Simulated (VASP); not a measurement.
# EuHCl (P4/nmm) in VASP: single point with PBEsol+U

Aim: the single point of EuHCl with PBEsol+U.

All numbers are computed with VASP 6.6.1; they aren't measurements. Logs are shortened: lines on timing, memory, paths and dates and some standing lists are left out, and cuts for length are marked.

## Step 1: The cell of the first run

It takes space group P4/nmm (No. 129, tetragonal). The conventional cell has a = 4.019 Å, b = 4.019 Å, c = 6.930 Å, α = 90.00°, β = 90.00°, γ = 90.00°. Within 3.2 Å of Eu (site symmetry 4mm) lie 4 H at 2.45 Å and 5 Cl at 3.02 to 3.10 Å. H (site symmetry -4m2) has 4 Eu at 2.45 Å and 4 H at 2.84 Å and 4 Cl at 3.15 Å within 3.2 Å. Cl (site symmetry 4mm) has 6 Eu at 3.02 to 3.83 Å and 4 H at 3.15 Å and 4 Cl at 3.52 Å within 4.0 Å.

## Step 2: Single point, PBEsol+U, collinear spin, ferromagnetic start

File INCAR:

```
SYSTEM = EuHCl
ALGO = Normal ; EDIFF = 1E-7
ENCUT = 520 ; GGA = PS
ISIF = 2 ; ISMEAR = -1
ISPIN = 2 ; LASPH = .TRUE.
LCHARG = .FALSE. ; LDAU = .TRUE.
LDAUJ = 0 0 0 ; LDAUL = 3 -1 -1
LDAUPRINT = 1 ; LDAUTYPE = 2
LDAUU = 4.2 0 0 ; LMAXMIX = 6
LORBIT = 11 ; LREAL = .FALSE.
LWAVE = .FALSE. ; MAGMOM = 6.7 6.7 0 0 0 0
NBANDS = 38 ; NELM = 150
PREC = Accurate ; SIGMA = 0.02
```

File KPOINTS:

```
k-points
0
G
  6 6 4
  0 0 0
```

File POSCAR:

```
EuHCl
1.0
    4.0189765900      0.0000000000      0.0000000000
    0.0000000000      4.0189765900      0.0000000000
    0.0000000000      0.0000000000      6.9299879500
Eu H Cl
2 2 2
Direct
    0.0000000000      0.5000000000      0.7985435000
    0.5000000000      0.0000000000      0.2014565000
    0.0000000000      0.0000000000      0.0000000000
    0.5000000000      0.5000000000      0.0000000000
    0.0000000000      0.5000000000      0.3505512700
    0.5000000000      0.0000000000      0.6494487300
```

Potentials or basis: VASP PAW PBE potentials, release 64 (Eu, H, Cl).

On the command line:

```sh
cat potpaw_PBE.64/Eu/POTCAR potpaw_PBE.64/H/POTCAR potpaw_PBE.64/Cl/POTCAR > POTCAR
mpirun -np 1 vasp_std > vasp.out
```

OUTCAR:

```text
SYSTEM = EuHCl
   EDIFF = 1E-7
   ENCUT = 520
   GGA = PS
   ISIF = 2
   ISMEAR = -1
   ISPIN = 2
   LASPH = .TRUE.
   LORBIT = 11
   LREAL = .FALSE.
   NELM = 150
   PREC = Accurate

 ion  position               nearest neighbor table
   1  0.000  0.500  0.799-   6 3.02   6 3.02   6 3.02   6 3.02   5 3.10
   2  0.500  0.000  0.201-   5 3.02   5 3.02   5 3.02   5 3.02   6 3.10
   3  0.000  0.000  0.000-
   4  0.500  0.500  0.000-
   5  0.000  0.500  0.351-   2 3.02   2 3.02   2 3.02   2 3.02   1 3.10
   6  0.500  0.000  0.649-   1 3.02   1 3.02   1 3.02   1 3.02   2 3.10

  LATTYP: Found a simple tetragonal cell.
 ALAT       =     4.0189765900
 C/A-ratio  =     1.7243165753

  Lattice vectors:

 A1 = (   4.0189765900,   0.0000000000,   0.0000000000)
 A2 = (   0.0000000000,   4.0189765900,   0.0000000000)
 A3 = (   0.0000000000,   0.0000000000,   6.9299879500)

Analysis of symmetry for initial positions (statically):
=====================================================================
 Subroutine PRICEL returns:
 Original cell was already a primitive cell.

 Routine SETGRP: Setting up the symmetry group for a
 simple tetragonal supercell.

 Subroutine GETGRP returns: Found 16 space group operations
 (whereof  8 operations were pure point group operations)
 out of a pool of 16 trial point group operations.

The static configuration has the point symmetry D_2d.
 The point group associated with its full space group is D_4h.

Analysis of symmetry for dynamics (positions and initial velocities):
=====================================================================
 Subroutine PRICEL returns:
 Original cell was already a primitive cell.

 Routine SETGRP: Setting up the symmetry group for a
 simple tetragonal supercell.

 Subroutine GETGRP returns: Found 16 space group operations
 (whereof  8 operations were pure point group operations)
 out of a pool of 16 trial point group operations.

The dynamic configuration has the point symmetry D_2d.
 The point group associated with its full space group is D_4h.

Analysis of structural, dynamic, and magnetic symmetry:
=====================================================================
 Subroutine PRICEL returns:
 Original cell was already a primitive cell.

 Routine SETGRP: Setting up the symmetry group for a
 simple tetragonal supercell.

 Subroutine GETGRP returns: Found 16 space group operations
 (whereof  8 operations were pure point group operations)
 out of a pool of 16 trial point group operations.

The overall configuration has the point symmetry D_2d.
 The point group associated with its full space group is D_4h.

 Subroutine INISYM returns: Found 16 space group operations
 (whereof  8 operations are pure point group operations),
 and found     1 'primitive' translations

[... 192 lines left out ...]
 -0.0000  0.9693  0.0000 -0.0000  0.0000 -0.0000 -0.0000
 -0.0026  0.0000  0.9743 -0.0000 -0.0000 -0.0000  0.0000
  0.0000 -0.0000 -0.0000  0.9775  0.0000 -0.0000 -0.0000
 -0.0000  0.0000 -0.0000  0.0000  0.9743 -0.0000  0.0026
 -0.0000 -0.0000 -0.0000 -0.0000 -0.0000  0.9740  0.0000
  0.0000 -0.0000  0.0000 -0.0000  0.0026  0.0000  0.9723

spin component  2

  0.0014  0.0000 -0.0007 -0.0000  0.0000  0.0000  0.0000
  0.0000  0.0012 -0.0000 -0.0000 -0.0000  0.0000 -0.0000
 -0.0007 -0.0000  0.0007  0.0000  0.0000  0.0000 -0.0000
 -0.0000 -0.0000  0.0000  0.0022  0.0000 -0.0000  0.0000
  0.0000 -0.0000  0.0000  0.0000  0.0007 -0.0000  0.0007
  0.0000  0.0000  0.0000 -0.0000 -0.0000  0.0028 -0.0000
  0.0000 -0.0000 -0.0000  0.0000  0.0007 -0.0000  0.0014

 occupancies and eigenvectors

  o =  0.0003  v =  0.0000  0.0000  0.0000  0.0000  0.0000  0.0000  0.0000  0.0000 -0.0000  0.0000 -0.0000 -0.8663  0.0000  0.4995      0.0000  0.0000  0.0000  0.0000  0.0000  0.0000  0.0000  0.0000  0.0000  0.0000  0.0000  0.0000  0.0000  0.0000
  o =  0.0003  v =  0.0000  0.0000  0.0000  0.0000  0.0000  0.0000  0.0000  0.4995 -0.0000  0.8663 -0.0000  0.0000 -0.0000 -0.0000      0.0000  0.0000  0.0000  0.0000  0.0000  0.0000  0.0000  0.0000  0.0000  0.0000  0.0000  0.0000  0.0000  0.0000
  o =  0.0012  v =  0.0000  0.0000  0.0000  0.0000  0.0000  0.0000  0.0000 -0.0000 -1.0000 -0.0000  0.0000 -0.0000  0.0000 -0.0000      0.0000  0.0000  0.0000  0.0000  0.0000  0.0000  0.0000  0.0000  0.0000  0.0000  0.0000  0.0000  0.0000  0.0000
  o =  0.0018  v =  0.0000  0.0000  0.0000  0.0000  0.0000  0.0000  0.0000  0.8663 -0.0000 -0.4995  0.0000 -0.0000  0.0000 -0.0000      0.0000  0.0000  0.0000  0.0000  0.0000  0.0000  0.0000  0.0000  0.0000  0.0000  0.0000  0.0000  0.0000  0.0000
  o =  0.0018  v =  0.0000  0.0000  0.0000  0.0000  0.0000  0.0000  0.0000 -0.0000  0.0000  0.0000  0.0000 -0.4995 -0.0000 -0.8663      0.0000  0.0000  0.0000  0.0000  0.0000  0.0000  0.0000  0.0000  0.0000  0.0000  0.0000  0.0000  0.0000  0.0000
  o =  0.0022  v =  0.0000  0.0000  0.0000  0.0000  0.0000  0.0000  0.0000  0.0000 -0.0000 -0.0000 -1.0000 -0.0000 -0.0000 -0.0000      0.0000  0.0000  0.0000  0.0000  0.0000  0.0000  0.0000  0.0000  0.0000  0.0000  0.0000  0.0000  0.0000  0.0000
  o =  0.0028  v =  0.0000  0.0000  0.0000  0.0000  0.0000  0.0000  0.0000  0.0000  0.0000 -0.0000  0.0000  0.0000 -1.0000  0.0000      0.0000  0.0000  0.0000  0.0000  0.0000  0.0000  0.0000  0.0000  0.0000  0.0000  0.0000  0.0000  0.0000  0.0000
  o =  0.9693  v =  0.0000  1.0000  0.0000 -0.0000 -0.0000  0.0000  0.0000  0.0000  0.0000  0.0000  0.0000  0.0000  0.0000  0.0000      0.0000  0.0000  0.0000  0.0000  0.0000  0.0000  0.0000  0.0000  0.0000  0.0000  0.0000  0.0000  0.0000  0.0000
  o =  0.9704  v =  0.0000  0.0000  0.0000 -0.0000  0.5688 -0.0000 -0.8225  0.0000  0.0000  0.0000  0.0000  0.0000  0.0000  0.0000      0.0000  0.0000  0.0000  0.0000  0.0000  0.0000  0.0000  0.0000  0.0000  0.0000  0.0000  0.0000  0.0000  0.0000
  o =  0.9704  v =  0.8225 -0.0000  0.5688 -0.0000 -0.0000  0.0000  0.0000  0.0000  0.0000  0.0000  0.0000  0.0000  0.0000  0.0000      0.0000  0.0000  0.0000  0.0000  0.0000  0.0000  0.0000  0.0000  0.0000  0.0000  0.0000  0.0000  0.0000  0.0000
  o =  0.9740  v = -0.0000 -0.0000  0.0000  0.0000  0.0000  1.0000 -0.0000  0.0000  0.0000  0.0000  0.0000  0.0000  0.0000  0.0000      0.0000  0.0000  0.0000  0.0000  0.0000  0.0000  0.0000  0.0000  0.0000  0.0000  0.0000  0.0000  0.0000  0.0000
  o =  0.9761  v =  0.5688  0.0000 -0.8225 -0.0000  0.0000  0.0000  0.0000  0.0000  0.0000  0.0000  0.0000  0.0000  0.0000  0.0000      0.0000  0.0000  0.0000  0.0000  0.0000  0.0000  0.0000  0.0000  0.0000  0.0000  0.0000  0.0000  0.0000  0.0000
  o =  0.9761  v =  0.0000 -0.0000 -0.0000  0.0000 -0.8225  0.0000 -0.5688  0.0000  0.0000  0.0000  0.0000  0.0000  0.0000  0.0000      0.0000  0.0000  0.0000  0.0000  0.0000  0.0000  0.0000  0.0000  0.0000  0.0000  0.0000  0.0000  0.0000  0.0000
  o =  0.9775  v = -0.0000 -0.0000  0.0000 -1.0000 -0.0000  0.0000 -0.0000  0.0000  0.0000  0.0000  0.0000  0.0000  0.0000  0.0000      0.0000  0.0000  0.0000  0.0000  0.0000  0.0000  0.0000  0.0000  0.0000  0.0000  0.0000  0.0000  0.0000  0.0000

 number of electron      49.9999996 magnetization      13.9999948

 Free energy of the ion-electron system (eV)
  ---------------------------------------------------
  ext. energy  EPLUGINS =         0.00000000
  ---------------------------------------------------
  free energy    TOTEN  =       -42.28072248 eV

  energy without entropy =      -42.28072248  energy(sigma->0) =      -42.28072248

 E-fermi :   3.7592     XC(G=0):  -9.8461

 val. band max:        3.1941944986   @ k =   0.1667   0.1667   0.5000
 cond. band min:       4.2773273688   @ k =   0.0000   0.0000   0.5000
 fundamental gap:      1.0831328702
 Fermi energy:         3.7591847000

 spin component 1

 k-point     1 :       0.0000    0.0000    0.0000
  band No.  band energies     occupation
      1     -36.7963      1.00000
      2     -36.7763      1.00000
      3     -15.9973      1.00000
      4     -15.7123      1.00000
      5     -15.7123      1.00000
      6     -15.6698      1.00000
[... 1913 lines left out ...]
     36      11.6855      0.00000
     37      11.7297      0.00000

 [... further k-points ...]

 [bands above 37 left out]

------------------------ aborting loop because EDIFF is reached ----------------------------------------

  FORCE on cell =-STRESS in cart. coord.  units (eV):
  Direction    XX          YY          ZZ          XY          YZ          ZX
  --------------------------------------------------------------------------------------
  -------------------------------------------------------------------------------------
  Total       -1.0766462     -1.0766462     -1.1258026      0.0000000      0.0000000      0.0000000
  in kB      -15.4106216    -15.4106216    -16.1142242      0.0000000      0.0000000      0.0000000
  external PRESSURE =     -15.6451558 kB  Pullay stress =       0.0000000 kB

 VOLUME and BASIS-vectors are now :
 -----------------------------------------------------------------------------
  energy-cutoff  :      520.00
  volume of cell :      111.93
      direct lattice vectors                 reciprocal lattice vectors
     4.018976590  0.000000000  0.000000000     0.248819563  0.000000000  0.000000000
     0.000000000  4.018976590  0.000000000     0.000000000  0.248819563  0.000000000
     0.000000000  0.000000000  6.929987950     0.000000000  0.000000000  0.144300395

 POSITION                                       TOTAL-FORCE (eV/Angst)
 -----------------------------------------------------------------------------------
      0.00000      2.00949      5.53390        -0.000000      0.000000     -0.020972
      2.00949      0.00000      1.39609        -0.000000     -0.000000      0.020972
      0.00000      0.00000      0.00000        -0.000000     -0.000000      0.000000
      2.00949      2.00949      0.00000        -0.000000     -0.000000      0.000000
      0.00000      2.00949      2.42932         0.000000      0.000000     -0.038174
      2.00949      0.00000      4.50067        -0.000000     -0.000000      0.038174
 -----------------------------------------------------------------------------------
    total drift:                                0.000000      0.000000     -0.000000

  FREE ENERGIE OF THE ION-ELECTRON SYSTEM (eV)
  ---------------------------------------------------
  free  energy   TOTEN  =       -42.2807224800 eV

  energy  without entropy=      -42.2807224800  energy(sigma->0) =      -42.28072248

 total charge

# of ion       s       p       d       f       tot
--------------------------------------------------
    1        2.022   5.748   0.241   6.817  14.827
    2        2.022   5.748   0.241   6.817  14.827
    3        0.527   0.002   0.000   0.000   0.529
    4        0.527   0.002   0.000   0.000   0.529
    5        1.582   3.531   0.000   0.000   5.114
    6        1.582   3.531   0.000   0.000   5.114
--------------------------------------------------
tot          8.262  18.563   0.482  13.633  40.940

 magnetization (x)

# of ion       s       p       d       f       tot
--------------------------------------------------
    1       -0.013  -0.106   0.041   6.797   6.719
    2       -0.013  -0.106   0.041   6.797   6.719
    3       -0.017   0.001   0.000   0.000  -0.017
    4       -0.017   0.001   0.000   0.000  -0.017
    5       -0.001  -0.026   0.000   0.000  -0.027
    6       -0.001  -0.026   0.000   0.000  -0.027
--------------------------------------------------
tot         -0.064  -0.262   0.083  13.593  13.350
```

It took 5.7 min on 1 thread of Intel Xeon Platinum 8375C at 2.90GHz (Ice Lake), shared host; peak memory 0.39 GiB.

Results:

```
Free energy                                           : -42.2807 eV
Pressure                                              : -1.6 GPa
Largest force                                         : 0.038 eV/Å
Band gap on the k mesh                                : 1.08 eV, indirect (least direct gap 1.15 eV)
Net moment                                            : 14.00 μB per cell
Site moments                                          : Eu +6.72; H -0.02; Cl -0.03 μB
Valence electrons inside the program's atomic spheres : Eu 14.83; H 0.53; Cl 5.11
```

Forces on the atoms (eV/Å):
```
Eu   0.000  0.000 -0.021
Eu   0.000  0.000  0.021
H    0.000  0.000  0.000
H    0.000  0.000  0.000
Cl   0.000  0.000 -0.038
Cl   0.000  0.000  0.038
```

Eigenvalues of the final occupation matrices:
```csv
site,spin,trace,eigenvalues
site 1 f,1,6.81,0.97 0.97 0.97 0.97 0.98 0.98 0.98
site 1 f,2,0.01,0.00 0.00 0.00 0.00 0.00 0.00 0.00
site 2 f,1,6.81,0.97 0.97 0.97 0.97 0.98 0.98 0.98
site 2 f,2,0.01,0.00 0.00 0.00 0.00 0.00 0.00 0.00
```

Caveat: the PAW data sets were made with another functional, which shifts forces and pressure a little; spin-orbit coupling is left out, which moves the levels of the heavy elements.
